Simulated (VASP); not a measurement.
# NaI (Pmma) in VASP: further runs

The runs below take NaI through single point, relaxation of cell and atoms, with LDA.

All numbers are computed with VASP 6.6.1; they aren't measurements. Logs are shortened: lines on timing, memory, paths and dates and some standing lists are left out, and cuts for length are marked.

## (1) The structure

Symmetry: Pmma, No. 51, orthorhombic system. Conventional cell: a = 4.659 Å, b = 4.052 Å, c = 6.765 Å, α = 90.00°, β = 90.00°, γ = 90.00°. Na (site symmetry mm2) has 4 I at 3.09 Å as nearest neighbours. I (site symmetry mm2) is surrounded by 4 Na at 3.09 Å.

The cell comes from a database or a generator and needn't be the stable form of this composition.

## (2) Single point, LDA

The input, INCAR:

```
SYSTEM = NaI
ALGO     = Normal         ! electronic algorithm
EDIFF    = 1E-6           ! SCF threshold, eV
ENCUT    = 520            ! plane-wave cutoff, eV
GGA      = CA             ! functional
ISIF     = 2              ! what is computed and relaxed
ISMEAR   = 0              ! smearing method
LASPH    = .True.         ! aspherical terms in the spheres
LCHARG   = .True.         ! write CHGCAR
LELF     = .True.         ! ELF
LREAL    = .False.        ! projectors in reciprocal space
LVHAR    = .True.       
LWAVE    = .False.        ! write WAVECAR
NBANDS   = 22             ! bands
NELM     = 100            ! most SCF steps
PREC     = Accurate       ! precision mode
SIGMA    = 0.02           ! smearing width, eV
```

The input, KPOINTS:

```
k-points
0
Gamma
  6 8 4
  0 0 0
```

The input, POSCAR:

```
NaI
1.0
    4.6586201684      0.0000000000      0.0000000000
    0.0000000000      4.0524331742      0.0000000000
    0.0000000000      0.0000000000      6.7645432177
Na I
2 2
Direct
    0.2500000000      0.5000000000      0.2508156874
    0.7500000000      0.5000000000      0.7491843126
    0.2500000000      0.0000000000      0.7499480922
    0.7500000000      0.0000000000      0.2500519078
```

Potentials or basis: VASP PAW LDA potentials, release 64 (Na_pv, I).

Started as:

```console
> cat potpaw_LDA.64/Na_pv/POTCAR potpaw_LDA.64/I/POTCAR > POTCAR
> mpirun -np 1 vasp_std > vasp.out
```

OUTCAR:

```text
SYSTEM = NaI
   EDIFF = 1E-6
   ENCUT = 520
   GGA = CA
   ISIF = 2
   ISMEAR = 0
   LASPH = .True.
   LREAL = .False.
   NELM = 100
   PREC = Accurate

 ion  position               nearest neighbor table
   1  0.250  0.500  0.251-   4 3.09   4 3.09   4 3.09   4 3.09
   2  0.750  0.500  0.749-   3 3.09   3 3.09   3 3.09   3 3.09
   3  0.250  0.000  0.750-   2 3.09   2 3.09   2 3.09   2 3.09
   4  0.750  0.000  0.250-   1 3.09   1 3.09   1 3.09   1 3.09

  LATTYP: Found a simple orthorhombic cell.
 ALAT       =     4.0524331742
 B/A-ratio  =     1.1495859322
 C/A-ratio  =     1.6692547235

  Lattice vectors:

 A1 = (   0.0000000000,  -4.0524331742,   0.0000000000)
 A2 = (   4.6586201684,   0.0000000000,   0.0000000000)
 A3 = (   0.0000000000,   0.0000000000,   6.7645432177)

Analysis of symmetry for initial positions (statically):
=====================================================================
 Subroutine PRICEL returns:
 Original cell was already a primitive cell.

 Routine SETGRP: Setting up the symmetry group for a
 simple orthorhombic supercell.

 Subroutine GETGRP returns: Found  8 space group operations
 (whereof  4 operations were pure point group operations)
 out of a pool of  8 trial point group operations.

The static configuration has the point symmetry C_2h.
 The point group associated with its full space group is D_2h.

Analysis of symmetry for dynamics (positions and initial velocities):
=====================================================================
 Subroutine PRICEL returns:
 Original cell was already a primitive cell.

 Routine SETGRP: Setting up the symmetry group for a
 simple orthorhombic supercell.

 Subroutine GETGRP returns: Found  8 space group operations
 (whereof  4 operations were pure point group operations)
 out of a pool of  8 trial point group operations.

The dynamic configuration has the point symmetry C_2h.
 The point group associated with its full space group is D_2h.

 Subroutine INISYM returns: Found  8 space group operations
 (whereof  4 operations are pure point group operations),
 and found     1 'primitive' translations

----------------------------------------------------------------------------------------

                                     Primitive cell

  volume of cell :     127.7061

  direct lattice vectors                    reciprocal lattice vectors
     4.658620168  0.000000000  0.000000000     0.214655835  0.000000000  0.000000000
     0.000000000  4.052433174  0.000000000     0.000000000  0.246765328  0.000000000
     0.000000000  0.000000000  6.764543218     0.000000000  0.000000000  0.147829642

  length of vectors
     4.658620168  4.052433174  6.764543218     0.214655835  0.246765328  0.147829642

  position of ions in fractional coordinates (direct lattice)
     0.250000000  0.500000000  0.250815687
     0.750000000  0.500000000  0.749184313
     0.250000000  0.000000000  0.749948092
     0.750000000  0.000000000  0.250051908

  ion indices of the primitive-cell ions
   primitive index   ion index
                 1           1
                 2           2
                 3           3
                 4           4

----------------------------------------------------------------------------------------

 KPOINTS: k-points

Automatic generation of k-mesh.
 Grid dimensions read from file:
 generate k-points for:    6    8    4

 Generating k-lattice:

  Cartesian coordinates                     Fractional coordinates (reciprocal lattice)
     0.035775972  0.000000000  0.000000000     0.166666667  0.000000000  0.000000000
     0.000000000  0.030845666  0.000000000     0.000000000  0.125000000  0.000000000
     0.000000000  0.000000000  0.036957410     0.000000000  0.000000000  0.250000000

  Length of vectors
     0.035775972  0.030845666  0.036957410

  Shift w.r.t. Gamma in fractional coordinates (k-lattice)
     0.000000000  0.000000000  0.000000000

 Subroutine IBZKPT returns following result:
 ===========================================

 Found     60 irreducible k-points:

 Following reciprocal coordinates:
            Coordinates               Weight
  0.000000  0.000000  0.000000      1.000000
  0.166667  0.000000  0.000000      2.000000
  0.333333  0.000000  0.000000      2.000000
  0.500000  0.000000  0.000000      1.000000
  0.000000  0.125000  0.000000      2.000000
  0.166667  0.125000  0.000000      4.000000
[... 16 lines left out ...]
  0.333333  0.000000  0.250000      4.000000
  0.500000  0.000000  0.250000      2.000000
 [... further k-points ...]
   k-points           NKPTS =     60   k-points in BZ     NKDIM =     60   number of bands    NBANDS=     22
   number of dos      NEDOS =    301   number of ions     NIONS =      4
   total plane-waves  NPLWV =  54000
   dimension x,y,z NGX =    36 NGY =   30 NGZ =   50
   dimension x,y,z NGXF=    72 NGYF=   60 NGZF=  100
   ions per type =               2   2
   NGX,Y,Z   is equivalent  to a cutoff of  12.85, 12.31, 12.29 a.u.
   NGXF,Y,Z  is equivalent  to a cutoff of  25.69, 24.61, 24.58 a.u.
 SYSTEM =  NaI
   PREC   = accura    normal or accurate (medium, high low for compatibility)
   ISTART =      0    job   : 0-new  1-cont  2-samecut
   ICHARG =      2    charge: 1-file 2-atom 10-const
   ISPIN  =      1    spin polarized calculation?
   LNONCOLLINEAR =      F non collinear calculations
   LSORBIT =      F    spin-orbit coupling
   LASPH  =      T    aspherical Exc in radial PAW
   ENCUT  =  520.0 eV  38.22 Ry    6.18 a.u.   8.66  7.53 12.58*2*pi/ulx,y,z
   NELM   =    100;   NELMIN=  2; NELMDL= -5     # of ELM steps
   EDIFF  = 0.1E-05   stopping-criterion for ELM
   LREAL  =      F    real-space projection
   EDIFFG = 0.1E-04   stopping-criterion for IOM
   NSW    =      0    number of steps for IOM
   IBRION =     -1    ionic relax: 0-MD 1-quasi-New 2-CG
   NFREE  =      0    steps in history (QN), initial steepest desc. (CG)
   ISIF   =      2    stress and relaxation
   ISYM   =      2    0-nonsym 1-usesym 2-fastsym
   POTIM  = 0.5000    time-step for ionic-motion
   TEBEG  =    0.0;   TEEND  =   0.0 temperature during run
   PSTRESS=    0.0 pullay stress
   NELECT =      28.0000    total number of electrons
   NUPDOWN=      -1.0000    fix difference up-down
   EMIN   =  10.00;   EMAX   =-10.00  energy-range for DOS
   EFERMI =   0.00;   METHOD = LEGACY
   ISMEAR =     0;   SIGMA  =   0.02  broadening in eV -4-tet -1-fermi 0-gaus
   EFERMI_NEDOS =   21; number of points for ismear=-14 and -15
   IALGO  =     38    algorithm
   IMIX   =      4    mixing-type and parameters
     AMIX     =   0.40;   BMIX     =  1.00
     AMIX_MAG =   1.60;   BMIX_MAG =  1.00
  volume/ion in A,a.u.               =      31.93       215.45
  Fermi-wavevector in a.u.,A,eV,Ry     =   0.987166  1.865474 13.258839  0.974497
  Thomas-Fermi vector in A             =   2.118600
   LORBIT       =      0    0 simple, 1 ext, 2 COOP (PROOUT), +10 PAW based schemes
   GGA     = CA    functional components
   LHFCALC =     F    Hartree Fock is set to
   AEXX    =    0.0000 exact exchange contribution
   IVDW    =     0    specifies the selected vdW correction
   LEPSILON=     F    determine dielectric tensor
   LRPA    =     F    only Hartree local field effects (RPA)
 non-spin polarized calculation
 Gauss-broadening in eV      SIGMA  =   0.02
  energy-cutoff  :      520.00
  volume of cell :      127.71
 maximum number of plane-waves:      3465
 NGX is ok and might be reduce to    36
   NGX = 17   NGY = 15   NGZ = 25

 number of electron      27.9999997 magnetization

 Free energy of the ion-electron system (eV)
  ---------------------------------------------------
  ext. energy  EPLUGINS =         0.00000000
  ---------------------------------------------------
  free energy    TOTEN  =       -11.50144742 eV

  energy without entropy =      -11.50144742  energy(sigma->0) =      -11.50144742

 E-fermi :   2.0935     XC(G=0):  -8.3180

 val. band max:        1.9990609242   @ k =   0.0000   0.5000   0.0000
 cond. band min:       4.2996729722   @ k =   0.0000   0.0000   0.0000
 fundamental gap:      2.3006120479
 Fermi energy:         2.0935101470

 k-point     1 :       0.0000    0.0000    0.0000
  band No.  band energies     occupation
      1     -21.4674      2.00000
      2     -21.4586      2.00000
      3     -21.4392      2.00000
      4     -21.4356      2.00000
      5     -21.4336      2.00000
      6     -21.4323      2.00000
[... 14 lines left out ...]
     21      10.1542      0.00000
     22      10.7473      0.00000

 k-point     2 :       0.1667    0.0000    0.0000
  band No.  band energies     occupation
      1     -21.4667      2.00000
      2     -21.4591      2.00000
      3     -21.4400      2.00000
      4     -21.4368      2.00000
      5     -21.4334      2.00000
      6     -21.4323      2.00000
[... 14 lines left out ...]
     21      10.3295      0.00000
     22      11.0104      0.00000

 k-point     3 :       0.3333    0.0000    0.0000
  band No.  band energies     occupation
      1     -21.4650      2.00000
      2     -21.4606      2.00000
      3     -21.4412      2.00000
      4     -21.4394      2.00000
      5     -21.4328      2.00000
      6     -21.4322      2.00000
[... 14 lines left out ...]
     21      10.3736      0.00000
     22      10.7245      0.00000
[... 476 lines left out ...]
 k-point    23 :       0.3333    0.0000    0.2500
  band No.  band energies     occupation
      1     -21.4646      2.00000
      2     -21.4615      2.00000
      3     -21.4407      2.00000
      4     -21.4394      2.00000
      5     -21.4327      2.00000
      6     -21.4323      2.00000
[... 14 lines left out ...]
     21      10.0048      0.00000
     22      10.3540      0.00000

 k-point    24 :       0.5000    0.0000    0.2500
  band No.  band energies     occupation
      1     -21.4631      2.00000
      2     -21.4631      2.00000
      3     -21.4410      2.00000
      4     -21.4410      2.00000
      5     -21.4323      2.00000
      6     -21.4323      2.00000
[... 14 lines left out ...]
     21       9.9273      0.00000
     22       9.9273      0.00000

 [... further k-points ...]

------------------------ aborting loop because EDIFF is reached ----------------------------------------

  FORCE on cell =-STRESS in cart. coord.  units (eV):
  Direction    XX          YY          ZZ          XY          YZ          ZX
  --------------------------------------------------------------------------------------
  -------------------------------------------------------------------------------------
  Total        0.0379445      0.0308938     -0.0062372      0.0000000      0.0000000      0.0000000
  in kB        0.4760450      0.3875882     -0.0782507      0.0000000      0.0000000      0.0000000
  external PRESSURE =       0.2617942 kB  Pullay stress =       0.0000000 kB

 VOLUME and BASIS-vectors are now :
 -----------------------------------------------------------------------------
  energy-cutoff  :      520.00
  volume of cell :      127.71
      direct lattice vectors                 reciprocal lattice vectors
     4.658620168  0.000000000  0.000000000     0.214655835  0.000000000  0.000000000
     0.000000000  4.052433174  0.000000000     0.000000000  0.246765328  0.000000000
     0.000000000  0.000000000  6.764543218     0.000000000  0.000000000  0.147829642

 POSITION                                       TOTAL-FORCE (eV/Angst)
 -----------------------------------------------------------------------------------
      1.16466      2.02622      1.69665        -0.000000     -0.000000     -0.000941
      3.49397      2.02622      5.06789         0.000000     -0.000000      0.000941
      1.16466      0.00000      5.07306         0.000000     -0.000000     -0.000510
      3.49397      0.00000      1.69149         0.000000      0.000000      0.000510
 -----------------------------------------------------------------------------------
    total drift:                                0.000000      0.000000     -0.000000

  FREE ENERGIE OF THE ION-ELECTRON SYSTEM (eV)
  ---------------------------------------------------
  free  energy   TOTEN  =       -11.5014474223 eV

  energy  without entropy=      -11.5014474223  energy(sigma->0) =      -11.50144742
```

Wall time 1.8 min (1 thread of AMD EPYC 7R13 (Zen 3), shared host); peak memory 0.24 GiB.

What came out:

```
Free energy            : -11.5014 eV
Pressure               : 0.0 GPa
Band gap on the k mesh : 2.30 eV
```

Levels at points of the mesh, in eV from the valence-band top:
| k point | band 10 | band 11 | band 12 | band 13 | band 14 | band 15 | band 16 | band 17 | band 18 | band 19 |
| --- | --- | --- | --- | --- | --- | --- | --- | --- | --- | --- |
| (0.00, 0.00, 0.00) | -2.03 | -1.08 | -0.95 | -0.40 | -0.30 | 2.30 | 3.27 | 5.28 | 6.27 | 6.31 |
| (0.50, 0.00, 0.00) | -2.89 | -1.89 | -1.89 | -0.63 | -0.63 | 4.89 | 4.89 | 6.49 | 6.49 | 7.09 |
| (0.00, 0.50, 0.00) | -2.60 | -2.49 | -1.69 | -0.84 | 0.00 | 3.11 | 4.55 | 4.74 | 5.61 | 6.22 |
| (0.50, 0.50, 0.00) | -2.84 | -2.26 | -2.26 | -1.39 | -1.39 | 3.67 | 3.67 | 4.66 | 4.66 | 8.20 |
| (0.00, 0.00, 0.50) | -1.99 | -1.61 | -1.60 | -0.69 | -0.69 | 3.76 | 3.76 | 4.98 | 4.98 | 7.33 |
| (0.50, 0.00, 0.50) | -3.44 | -0.89 | -0.89 | -0.62 | -0.62 | 4.04 | 4.04 | 6.16 | 6.16 | 6.82 |
| (0.00, 0.50, 0.50) | -3.14 | -1.44 | -1.44 | -1.30 | -1.30 | 4.36 | 4.36 | 5.43 | 5.43 | 6.28 |
| (0.50, 0.50, 0.50) | -2.81 | -2.78 | -2.78 | -0.52 | -0.52 | 2.79 | 2.79 | 5.91 | 5.91 | 7.31 |

Caveat: spin-orbit coupling is left out, which moves the levels of the heavy elements. As with any semilocal functional, this LDA gap is likely too small.

(Part 1 of 2 ends here.)
